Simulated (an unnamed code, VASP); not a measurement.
# Ni3Pt in two plane-wave programs

One calculation is typed for both programs; each brings its own data sets. How far apart do they land? The cell is taken from a series of runs on this material, whose earlier steps may have relaxed, scaled, displaced or heated it; both programs get it as it stands.

Main program and level: unnamed code; plane waves, with VASP 6.6.1 beside it; PBEsol.

## Step 1: The structure

Symmetry: P4/mmm, No. 123, tetragonal system. The conventional cell has a = 3.577 Å, b = 3.577 Å, c = 3.721 Å, α = 90.00°, β = 90.00°, γ = 90.00°. Nearest to Ni lie 8 Ni at 2.53 to 2.58 Å and 4 Pt at 2.58 Å. Ni has 4 Pt at 2.53 Å and 8 Ni at 2.58 Å nearest. Pt has 12 Ni at 2.53 to 2.58 Å nearest. Farther neighbours are not listed.

## Step 2: unnamed code: single point, PBEsol, pair 1

The unnamed code runs on its PAW soft_1 files.

With cell and atoms fixed, the geometry can't cause a difference; cores, projectors, grids and the points listed under the comparison can.

File input.yaml:

```yaml
crystal:
  lattice:
    - [3.577489, 0.0, 0.0]
    - [0.0, 3.577489, 0.0]
    - [0.0, 0.0, 3.720589]
  atoms:
    - { symbol: Ni, position: [0.5, 0.0, 0.5], spin: 1.0 }
    - { symbol: Ni, position: [0.0, 0.5, 0.5], spin: 1.0 }
    - { symbol: Ni, position: [0.5, 0.5, 0.0], spin: 1.0 }
    - { symbol: Pt, position: [0.0, 0.0, 0.0] }
magnetization:
  spin_polarized: true
kpoints:
  mp_grid: { grid: [11, 11, 11] }
hamiltonian:
  xc: pbesol
  pseudopotentials: { kind: paw, paw: { folder: soft_1 }, xc_functional: pbe }
scf:
  occupations: { method: fermi_dirac, width: 0.05 }
  max_iter: 120
  convergence: { dr2_threshold: 1.0e-08 }
  lower_state_search: "off"
```

Launch:

```
$ dft run input.yaml --threads 2 --pin off --max-ram 5632MiB --backend cpu --events-out ev --progress --plain --runs-dir out
```

Numbers of over 12 decimals in the logs are rounded to 6 here.

The log of the run:

```text
Engine: dft, aarch64-unknown-linux-gnu
Pseudopotentials: kind: paw
Pseudopotential: Ni, paw, valence charge 18, recommended cutoff 420 eV (normal), soft_1/Ni.paw
Pseudopotential: Pt, paw, valence charge 18, recommended cutoff 420 eV (normal), soft_1/Pt.paw
Functional definition: PBEsol
  exchange = pbesol_x
  correlation = pbesol_c
Crystal: 4 atoms, lattice volume = 47.618 Å³
Basis set: ecut = 420 eV, 937 PW (Γ)
Bands: 45, of which v1, the nominal top of the filled ones, is band 36 counted from 1 (35 counted from 0)
Symmetry: 16 space group operations
Space group: P4/mmm (ITA 123), of the structure as read, at distance tolerance 3.6e-5 Å
Magnetic group: BNS 123.339 (UNI 999), of the structure as read, at distance tolerance 3.6e-5 Å
k-points: 126 of 1331
Non-local potential: Ni, projectors of the file, l = 0: 3, l = 1: 2, l = 2: 3, l = 3: 1
Non-local potential: Pt, projectors of the file, l = 0: 3, l = 1: 2, l = 2: 2, l = 3: 1
PAW form: soft (Blöchl's): semilocal exchange-correlation on the pseudo side does not see the compensation charge
PAW frozen core: Ni, regenerated for the run's functional, and the local potential with it (the file was generated under x = pbe(κ = 0.804, μ = 0.219515), c = pbe(β = 0.066725))
PAW frozen core: Pt, regenerated for the run's functional, and the local potential with it (the file was generated under x = pbe(κ = 0.804, μ = 0.219515), c = pbe(β = 0.066725))
PAW one-centre angular grid: Ni, 590 points (default); XC on 64 Gauss nodes
PAW one-centre angular grid: Pt, 590 points (default); XC on 64 Gauss nodes
Initial density: superposition of atomic densities (chi_scale 0.1, normalization cell)
Starting moments: Σ|m| = 3 μB on 3 of 4 sites
Initial wavefunctions: pseudopotential atomic-orbital guess
Functional: x = pbesol(κ = 0.804, μ = 0.123457), c = pbesol(β = 0.046)
SCF iter   1: F=—  HF=-29804.924170 eV  |F-HF|=—  |Δ(HF+E_count)|=         —  Δρ=1.90e-1 (↑9.12e-2 ↓1.90e-1)  dr2=4.79e1  dr2_m=2.08e0  M=1.284 μB ∫|m|=1.312 μB  β_m=0.30  ethr=3.10e-3  ⟨swp⟩=5.7  Hψ=37790  notcnv=0  defer=23
preconditioner: auto → Kerker (q_TF=auto, 2.923 Å⁻¹)  [metal: Δε(μ)=0.003 eV  Ē_g=9.624 eV  σ=0.050 eV  W_gap=0.01  n_scr=18 (ndim 8)  ℏωp=34.0 eV  f_vac=0.000  D(μ)=4.76/eV (n_scr^D=64)]
spin=Collinear: Kerker preconditioning applied to the charge; magnetization (m = ρ↑ − ρ↓) channel mixes plain (no charge-response kernel on spin).
SCF iter   2: F=—  HF=-29801.335083 eV  |F-HF|=—  |Δ(HF+E_count)|=    3.59e0  Δρ=7.26e-2 (↑6.15e-2 ↓7.26e-2)  dr2=3.89e0  dr2_m=4.29e-2  M=2.416 μB ∫|m|=2.506 μB  β_m=0.30  ethr=3.10e-3  ⟨swp⟩=3.2  Hψ=24448  notcnv=0  defer=515
SCF iter   3: F=—  HF=-29800.647712 eV  |F-HF|=—  |Δ(HF+E_count)|=   6.87e-1  Δρ=2.57e-2 (↑1.68e-2 ↓2.57e-2)  dr2=8.14e-1  dr2_m=8.15e-2  M=2.109 μB ∫|m|=2.232 μB  β_m=0.30  ethr=3.10e-3  ⟨swp⟩=2.8  Hψ=19540  notcnv=0  defer=496
SCF iter   4: F=—  HF=-29800.560180 eV  |F-HF|=—  |Δ(HF+E_count)|=   8.75e-2  Δρ=2.24e-2 (↑9.64e-3 ↓2.24e-2)  dr2=2.96e-1  dr2_m=3.63e-2  M=2.236 μB ∫|m|=2.381 μB  β_m=0.30  ethr=1.13e-3  ⟨swp⟩=2.2  Hψ=15726  notcnv=0  defer=496
SCF iter   5: F=—  HF=-29800.557210 eV  |F-HF|=—  |Δ(HF+E_count)|=   2.97e-3  Δρ=8.76e-3 (↑7.07e-3 ↓8.76e-3)  dr2=4.33e-2  dr2_m=8.46e-3  M=2.265 μB ∫|m|=2.428 μB  β_m=1.00  ethr=4.11e-4  ⟨swp⟩=2.0  Hψ=14242  notcnv=0  defer=503
SCF iter   6: F=—  HF=-29800.573764 eV  |F-HF|=—  |Δ(HF+E_count)|=   1.66e-2  Δρ=9.54e-3 (↑4.42e-3 ↓9.54e-3)  dr2=6.77e-2  dr2_m=1.14e-2  M=2.347 μB ∫|m|=2.558 μB  β_m=1.00  ethr=6.01e-5  ⟨swp⟩=2.0  Hψ=18833  notcnv=0  defer=506
SCF iter   7: F=—  HF=-29800.564171 eV  |F-HF|=—  |Δ(HF+E_count)|=   9.59e-3  Δρ=1.68e-3 (↑1.68e-3 ↓1.28e-3)  dr2=5.16e-4  dr2_m=7.92e-4  M=2.326 μB ∫|m|=2.550 μB  β_m=0.30  ethr=6.01e-5  ⟨swp⟩=2.0  Hψ=14123  notcnv=0  defer=510
SCF iter   8: F=—  HF=-29800.567575 eV  |F-HF|=—  |Δ(HF+E_count)|=   3.40e-3  Δρ=2.24e-3 (↑4.51e-4 ↓2.24e-3)  dr2=2.24e-3  dr2_m=7.19e-4  M=2.323 μB ∫|m|=2.550 μB  β_m=0.30  ethr=7.16e-7  ⟨swp⟩=2.0  Hψ=20363  notcnv=0  defer=510
Mixer restart at iter 8: flushing history
spin-set hold released at iteration 8 (site moments contracting): the magnetisation degrees of freedom join the quasi-Newton model from the next iteration; the mixer history was flushed
SCF iter   9: F=—  HF=-29800.568930 eV  |F-HF|=—  |Δ(HF+E_count)|=   1.35e-3  Δρ=6.84e-4 (↑5.01e-4 ↓6.84e-4)  dr2=1.78e-4  dr2_m=1.26e-4  M=2.336 μB ∫|m|=2.565 μB  β_m=0.47  ethr=7.16e-7  ⟨swp⟩=2.0  Hψ=17277  notcnv=0  defer=510
SCF iter  10: F=—  HF=-29800.570205 eV  |F-HF|=—  |Δ(HF+E_count)|=   1.27e-3  Δρ=8.55e-4 (↑8.55e-4 ↓6.46e-4)  dr2=5.20e-4  dr2_m=1.00e-4  M=2.344 μB ∫|m|=2.577 μB  β_m=0.68  ethr=2.47e-7  ⟨swp⟩=2.0  Hψ=19608  notcnv=0  defer=510
SCF iter  11: F=—  HF=-29800.570798 eV  |F-HF|=—  |Δ(HF+E_count)|=   5.94e-4  Δρ=1.94e-3 (↑5.50e-4 ↓1.94e-3)  dr2=1.34e-3  dr2_m=4.68e-4  M=2.369 μB ∫|m|=2.608 μB  β_m=0.84  ethr=2.47e-7  ⟨swp⟩=2.0  Hψ=20082  notcnv=0  defer=510
SCF iter  12: F=—  HF=-29800.572820 eV  |F-HF|=—  |Δ(HF+E_count)|=   2.02e-3  Δρ=8.12e-3 (↑2.77e-3 ↓8.12e-3)  dr2=4.37e-2  dr2_m=3.18e-3  M=2.374 μB ∫|m|=2.616 μB  β_m=0.42  ethr=2.47e-7  ⟨swp⟩=2.6  Hψ=22471  notcnv=0  defer=510  recentre
SCF iter  13: F=—  HF=-29800.570725 eV  |F-HF|=—  |Δ(HF+E_count)|=   2.10e-3  Δρ=5.14e-4 (↑2.61e-4 ↓5.14e-4)  dr2=4.65e-5  dr2_m=5.82e-5  M=2.375 μB ∫|m|=2.617 μB  β_m=0.58  ethr=2.47e-7  ⟨swp⟩=2.6  Hψ=22114  notcnv=0  defer=510
SCF iter  14: F=—  HF=-29800.570724 eV  |F-HF|=—  |Δ(HF+E_count)|=   8.50e-7  Δρ=1.77e-4 (↑3.14e-5 ↓1.77e-4)  dr2=1.20e-5  dr2_m=3.74e-6  M=2.381 μB ∫|m|=2.625 μB  β_m=0.79  ethr=6.46e-8  ⟨swp⟩=1.6  Hψ=12892  notcnv=0  defer=510
SCF iter  15: F=—  HF=-29800.570727 eV  |F-HF|=—  |Δ(HF+E_count)|=   3.18e-6  Δρ=1.11e-4 (↑2.46e-5 ↓1.11e-4)  dr2=6.38e-6  dr2_m=9.88e-7  M=2.381 μB ∫|m|=2.625 μB  β_m=0.90  ethr=1.67e-8  ⟨swp⟩=1.3  Hψ=11142  notcnv=0  defer=510
SCF iter  16: F=—  HF=-29800.570751 eV  |F-HF|=—  |Δ(HF+E_count)|=   2.38e-5  Δρ=2.67e-5 (↑1.19e-5 ↓2.67e-5)  dr2=4.22e-7  dr2_m=3.78e-8  M=2.381 μB ∫|m|=2.625 μB  β_m=0.83  ethr=8.86e-9  ⟨swp⟩=1.0  Hψ=10832  notcnv=0  defer=510
SCF iter  17: F=—  HF=-29800.570751 eV  |F-HF|=—  |Δ(HF+E_count)|=   5.70e-8  Δρ=8.44e-6 (↑4.00e-6 ↓8.44e-6)  dr2=4.59e-8  dr2_m=4.55e-9  M=2.381 μB ∫|m|=2.625 μB  β_m=0.92  ethr=5.87e-10  ⟨swp⟩=2.0  Hψ=14178  notcnv=0  defer=510
SCF iter  18: F=—  HF=-29800.570751 eV  |F-HF|=—  |Δ(HF+E_count)|=   1.88e-9  Δρ=6.27e-6 (↑2.74e-6 ↓6.27e-6)  dr2=2.44e-8  dr2_m=1.90e-9  M=2.381 μB ∫|m|=2.625 μB  β_m=0.96  ethr=6.37e-11  ⟨swp⟩=1.0  Hψ=10848  notcnv=0  defer=510
SCF iter  19: F=-29800.570751 eV  HF=-29800.570751 eV  |F-HF|=2.85e-9  |Δ(HF+E_count)|=   2.16e-9  Δρ=2.11e-6 (↑7.33e-7 ↓2.11e-6)  dr2=2.93e-9  dr2_m=2.99e-10  M=2.381 μB ∫|m|=2.625 μB  ethr=1.39e-11  ⟨swp⟩=1.8  Hψ=31406  notcnv=0
SCF 1 converged in 19 iterations: F = -29800.570751 eV  dr2 = 2.93e-9
  greatest PAW one-centre occupation: 1.001 electrons in one spin orbital (limit 2), on the Ni atom at site 0 (counted from 0), in its partial waves of l = 1
SCF converged after 19 iterations
Magnetization: 2.3809 μB (37.1905 up, 34.8095 down)
Absolute magnetization: 2.6276 μB (∫|ρ↑−ρ↓|, with the PAW one-centre terms)
Spin contamination: 0.0238 ħ² per cell (⟨S²⟩ above its minimum at these occupations)
Per-site moments (μB) at R_I (Å): [(0.731292, 1.043488), (0.731292, 1.043488), (0.687195, 1.043488), (0.334651, 1.043488)]
Free energy (F): -29800.570751 eV
Harris-Foulkes:  -29800.570751 eV  (|F-HF|=2.85e-9)
Internal energy: -29800.514600 eV  (E = F + TS)
E sigma→0 (E₀):  -29800.542675 eV
Entropy (-TS):   -0.056150 eV (-14.038 meV/atom)
Fermi energy:    19.558022 eV
--- Per-component energies (eV) ---
  E_band       = -972.082927
  E_kinetic    = 1614.418518
  E_local      = -9761.592277  (includes V_loc(G=0)·N_el)
  E_nonlocal   = -136.638780
  E_hartree    = 5064.317425
  E_xc         = -567.488671
  E_vxc        = -706.975524  (∫ρ·V_xc dr)
  E_paw        = -14211.638424  (= ΣΔE_a)
  E_vpaw       = -2109.932064  (= ΣTr[D̂ρ^β])
  E_aug_tail   = 0.003632  (compensation charges beyond the density's cutoff)
  E_ewald      = -11802.774922
  E_core_change = 0.878899  (= ΣΔE_core)
  E_smearing   = -0.056150  (= −TS)
  E_closure    = 0.000000  (closes the sum)
  Σ components = -29800.570751   (vs F -29800.570751, Δ=0.00e0)
```

Run time: 27 s. Hardware: 2 threads of Arm Neoverse V1, shared host; peak memory 0.57 GiB.

The column dr2 measures how far the density is from self-consistency, as an energy; F and HF (Harris–Foulkes) agree once it is small.

## Step 3: VASP: single point, PBEsol, pair 1

The same cell, functional, mesh and smearing now go to VASP, with its own data sets.

Lines of VASP's logs that name or quote its potential files are left out.

File INCAR:

```
SYSTEM = Ni3Pt
PREC = Accurate
ENCUT = 520
EDIFF = 1E-06
NELM = 200
ISMEAR = -1
SIGMA = 0.05
LREAL = .FALSE.
ALGO = Normal
GGA = PS
NBANDS = 30
ISPIN = 2
MAGMOM = 0.73 0.73 0.69 0.33
LASPH = .TRUE.
LMAXMIX = 4
LORBIT = 11
LWAVE = .FALSE.
LCHARG = .FALSE.
ISIF = 2
GGA_COMPAT = .FALSE.
KPAR = 2
```

File POSCAR:

```
Ni3Pt
1.0
    3.5774890000      0.0000000000      0.0000000000
    0.0000000000      3.5774890000      0.0000000000
    0.0000000000      0.0000000000      3.7205890000
Ni Pt
3 1
Direct
    0.5000000000      0.0000000000      0.5000000000
    0.0000000000      0.5000000000      0.5000000000
    0.5000000000      0.5000000000      0.0000000000
    0.0000000000      0.0000000000      0.0000000000
```

File KPOINTS:

```
Automatic mesh
0
Gamma
11 11 11
0 0 0
```

The projector-augmented-wave data sets are Ni and Pt (PBE family, release 64).

Launch:

```
$ mpirun -np 2 vasp_std
```

The log of the run:

```text
[banner, memory and clock lines left out]
running    2 mpi-ranks, on    1 nodes
 distrk:  each k-point on    1 cores,    2 groups
 distr:  one band on    1 cores,    1 groups

 POSCAR found type information on POSCAR NiPt
 POSCAR found :  2 types and       4 ions
|                                                                             |
|               ----> ADVICE to this user running VASP <----                  |
|                                                                             |
|     You enforced a specific xc type in the INCAR file but a different       |
|     [... a line on the potential file left out ...]
|     I HOPE YOU KNOW WHAT YOU ARE DOING!                                     |
|                                                                             |

 LDA part: xc-table for (Slater+PW92), standard interpolation
 POSCAR, INCAR and KPOINTS ok, starting setup
 FFT: planning ... GRIDC
 FFT: planning ... GRID_SOFT
 FFT: planning ... GRID
 WAVECAR not read
 entering main loop
       N       E                     dE             d eps       ncg     rms          rms(c)
DAV:   1     0.278417191248E+03    0.27842E+03   -0.17903E+04 15488   0.176E+03
DAV:   2    -0.999476368731E+01   -0.28841E+03   -0.27037E+03 15240   0.351E+02
DAV:   3    -0.292572589291E+02   -0.19262E+02   -0.18400E+02 16626   0.110E+02
DAV:   4    -0.295786783612E+02   -0.32142E+00   -0.32100E+00 17406   0.139E+01
DAV:   5    -0.295896894514E+02   -0.11011E-01   -0.11010E-01 18988   0.221E+00    0.231E+01
DAV:   6    -0.301933369368E+02   -0.60365E+00   -0.30101E+01 16778   0.100E+02    0.246E+01
DAV:   7    -0.260265178734E+02    0.41668E+01   -0.33141E+01 19078   0.761E+01    0.856E+00
DAV:   8    -0.259059809731E+02    0.12054E+00   -0.14534E+00 22814   0.214E+01    0.819E+00
DAV:   9    -0.257250900838E+02    0.18089E+00   -0.16637E+00 19148   0.211E+01    0.426E+00
DAV:  10    -0.256357691634E+02    0.89321E-01   -0.22509E-01 23222   0.857E+00    0.113E+00
DAV:  11    -0.256313773990E+02    0.43918E-02   -0.27040E-02 18544   0.204E+00    0.512E-01
DAV:  12    -0.256302536010E+02    0.11238E-02   -0.51580E-03 22408   0.106E+00    0.211E-01
DAV:  13    -0.256299184251E+02    0.33518E-03   -0.11133E-03 21630   0.498E-01    0.866E-02
DAV:  14    -0.256299371454E+02   -0.18720E-04   -0.10199E-04 17062   0.123E-01    0.491E-02
DAV:  15    -0.256299307038E+02    0.64415E-05   -0.87537E-06 18690   0.630E-02    0.200E-02
DAV:  16    -0.256299291411E+02    0.15627E-05   -0.33939E-06 13230   0.341E-02    0.663E-03
DAV:  17    -0.256299291254E+02    0.15677E-07   -0.23009E-06 11718   0.136E-02
   1 F= -.25629929E+02 E0= -.25601185E+02  d E =-.574876E-01  mag=     2.3276
```

OUTCAR, selected parts (step 3):

```text
ion  position               nearest neighbor table
   1  0.500  0.000  0.500-   2 2.53   2 2.53   2 2.53   2 2.53   4 2.58   3 2.58   3 2.58   3 2.58
                             4 2.58   4 2.58   4 2.58   3 2.58
   2  0.000  0.500  0.500-   1 2.53   1 2.53   1 2.53   1 2.53   4 2.58   3 2.58   4 2.58   4 2.58
                             4 2.58   3 2.58   3 2.58   3 2.58
   3  0.500  0.500  0.000-   4 2.53   4 2.53   4 2.53   4 2.53   2 2.58   1 2.58   2 2.58   1 2.58
                             2 2.58   1 2.58   2 2.58   1 2.58
   4  0.000  0.000  0.000-   3 2.53   3 2.53   3 2.53   3 2.53   2 2.58   2 2.58   2 2.58   2 2.58
                             1 2.58   1 2.58   1 2.58   1 2.58

  LATTYP: Found a simple tetragonal cell.
 ALAT       =     3.5774890000
 C/A-ratio  =     1.0400001230

 Subroutine GETGRP returns: Found 16 space group operations
 (whereof 16 operations were pure point group operations)

The static configuration has the point symmetry D_4h.

 Found    126 irreducible k-points:

   k-points           NKPTS =    126   k-points in BZ     NKDIM =    126   number of bands    NBANDS=     30

   dimension x,y,z NGX =    28 NGY =   28 NGZ =   28
   dimension x,y,z NGXF=    56 NGYF=   56 NGZF=   56

   ENCUT  =  520.0 eV  38.22 Ry    6.18 a.u.   6.65  6.65  6.92*2*pi/ulx,y,z

   NELECT =      40.0000    total number of electrons

 k-points in reciprocal lattice and weights: Automatic mesh
   0.00000000  0.00000000  0.00000000       0.001
   0.09090909  0.00000000  0.00000000       0.003
   0.18181818  0.00000000  0.00000000       0.003
   0.27272727  0.00000000  0.00000000       0.003
   0.36363636  0.00000000  0.00000000       0.003
   0.45454545  0.00000000  0.00000000       0.003
   0.09090909  0.09090909  0.00000000       0.003
   0.18181818  0.09090909  0.00000000       0.006
   0.27272727  0.09090909  0.00000000       0.006
[...]
0.45454545  0.36363636  0.45454545       0.012
   0.45454545  0.45454545  0.45454545       0.006

 average (electrostatic) potential at core
       1 -81.2119       2 -81.2119       3 -81.2147       4 -64.1074

 E-fermi :   9.8392

 spin component 1
 k-point     1 :       0.0000    0.0000    0.0000
  band No.  band energies     occupation
    ...
     14       9.2112      1.00000
     15       9.2112      1.00000
     16       9.3067      0.99998
     17       9.5266      0.99808
     18       9.5597      0.99628
     19       9.8406      0.49271
     20       9.8406      0.49271
     21      10.0800      0.00804
     22      11.4611      0.00000
     23      12.3076      0.00000
    ...

 k-point     2 :       0.0909    0.0000    0.0000
  band No.  band energies     occupation
    ...
     17       9.4754      0.99931
     18       9.4996      0.99888
     19       9.5315      0.99788
     20       9.8033      0.67189
     21       9.8375      0.50853
     22      11.7733      0.00000
     23      11.9722      0.00000
     24      12.7468      0.00000
     25      18.1042      0.00000
     26      19.9924      0.00000
    ...

 k-point     3 :       0.1818    0.0000    0.0000
  band No.  band energies     occupation
    ...
     17       9.2125      1.00000
     18       9.2895      0.99998
     19       9.3761      0.99990
     20       9.3859      0.99988
     21       9.8293      0.54916
     22      10.6048      0.00000
     23      12.9665      0.00000
     24      13.6908      0.00000
     25      18.3337      0.00000
     26      19.8027      0.00000
    ...

 k-point     4 :       0.2727    0.0000    0.0000
  band No.  band energies     occupation
    ...
     18       9.0130      1.00000
     19       9.2136      1.00000
     20       9.2373      0.99999
     21       9.3859      0.99988
     22       9.8193      0.59799
     23      14.1139      0.00000
     24      14.8258      0.00000
     25      18.4502      0.00000
     26      19.5298      0.00000
     27      20.7036      0.00000
    ...

 k-point     5 :       0.3636    0.0000    0.0000
  band No.  band energies     occupation
    ...
     18       8.6822      1.00000
     19       8.7304      1.00000
     20       9.1209      1.00000
     21       9.2147      1.00000
     22       9.8107      0.63838
     23      15.3327      0.00000
     24      16.0510      0.00000
     25      18.4890      0.00000
     26      19.3699      0.00000
     27      19.4735      0.00000
    ...

 k-point     6 :       0.4545    0.0000    0.0000
  band No.  band energies     occupation
    ...
     18       8.4972      1.00000
     19       8.7468      1.00000
     20       9.0291      1.00000
     21       9.2154      1.00000
     22       9.8059      0.66035
     23      16.5139      0.00000
     24      17.2587      0.00000
     25      18.2611      0.00000
     26      18.4755      0.00000
     27      18.9752      0.00000
    ...

  Total       -0.8480456     -0.8480456     -2.3449574      0.0000000     -0.0000000      0.0000000
  in kB      -28.5339222    -28.5339222    -78.9000392      0.0000000     -0.0000000      0.0000000
  external PRESSURE =     -45.3226279 kB  Pullay stress =       0.0000000 kB

  energy-cutoff  :      520.00
  volume of cell :       47.62
      direct lattice vectors                 reciprocal lattice vectors
     3.577489000  0.000000000  0.000000000     0.279525667  0.000000000  0.000000000
     0.000000000  3.577489000  0.000000000     0.000000000  0.279525667  0.000000000
     0.000000000  0.000000000  3.720589000     0.000000000  0.000000000  0.268774648

 POSITION                                       TOTAL-FORCE (eV/Angst)
 -----------------------------------------------------------------------------------
      1.78874      0.00000      1.86029         0.000000      0.000000      0.000000
      0.00000      1.78874      1.86029         0.000000      0.000000      0.000000
      1.78874      1.78874      0.00000         0.000000      0.000000      0.000000
      0.00000      0.00000      0.00000         0.000000      0.000000      0.000000
 -----------------------------------------------------------------------------------
    total drift:                                0.000000      0.000000      0.000000

  FREE ENERGIE OF THE ION-ELECTRON SYSTEM (eV)
  ---------------------------------------------------
  free  energy   TOTEN  =       -25.6299291254 eV

  energy  without entropy=      -25.5724415112  energy(sigma->0) =      -25.60118532

 total charge
# of ion       s       p       d       tot
------------------------------------------
    1        0.470   0.491   8.314   9.275
    2        0.470   0.491   8.314   9.275
    3        0.477   0.502   8.321   9.301
    4        0.741   0.672   8.058   9.470
--------------------------------------------------
tot          2.159   2.156  33.006  37.321

 magnetization (x)
# of ion       s       p       d       tot
------------------------------------------
    1       -0.004  -0.016   0.713   0.693
    2       -0.004  -0.016   0.713   0.693
    3       -0.003  -0.015   0.665   0.647
    4       -0.006  -0.028   0.353   0.319
--------------------------------------------------
tot         -0.017  -0.075   2.444   2.352

[... 6 further parts left out ...]
```

The magnetic state follows from one typed start and may not be the lowest.

## Step 4: Differences

Known differences besides the potentials themselves: VASP starts from the moments at which the unnamed code ended; the data sets hold 72 valence electrons in the unnamed code (on its PAW soft_1 files) and 40 in VASP; the cutoff is 420 eV in the unnamed code and 520 eV in VASP; the unnamed code makes its cores anew for this functional, VASP keeps those of its PBE data sets; site moments are counted in spheres of each program's own size. Total energies have different zeros and are not compared.

The two programs side by side:

| quantity | unnamed code | VASP | difference |
| --- | --- | --- | --- |
| total moment (μB) | 2.38 | 2.33 | +0.05 |
| moment on Ni1 (μB) | 0.73 | 0.69 | +0.04 |
| moment on Ni2 (μB) | 0.73 | 0.69 | +0.04 |
| moment on Ni3 (μB) | 0.69 | 0.65 | +0.04 |
| moment on Pt4 (μB) | 0.34 | 0.32 | +0.02 |

[end of part 1 of 2]

[Lines on the potential files, build, host, timing and source positions are cut from VASP's logs without a mark.]

[Logs are printed without paths, hosts, clocks, repeated set-up lines and the standing remarks that a program may print on its own settings, such as how far it seeks lower states.]

[Hosts, paths, dates, database ids (printed as entryN), source tags and the programs' standing remarks are cut or masked in the printed files.]

[VASP runs that did not converge can be left out without a line of their own.]
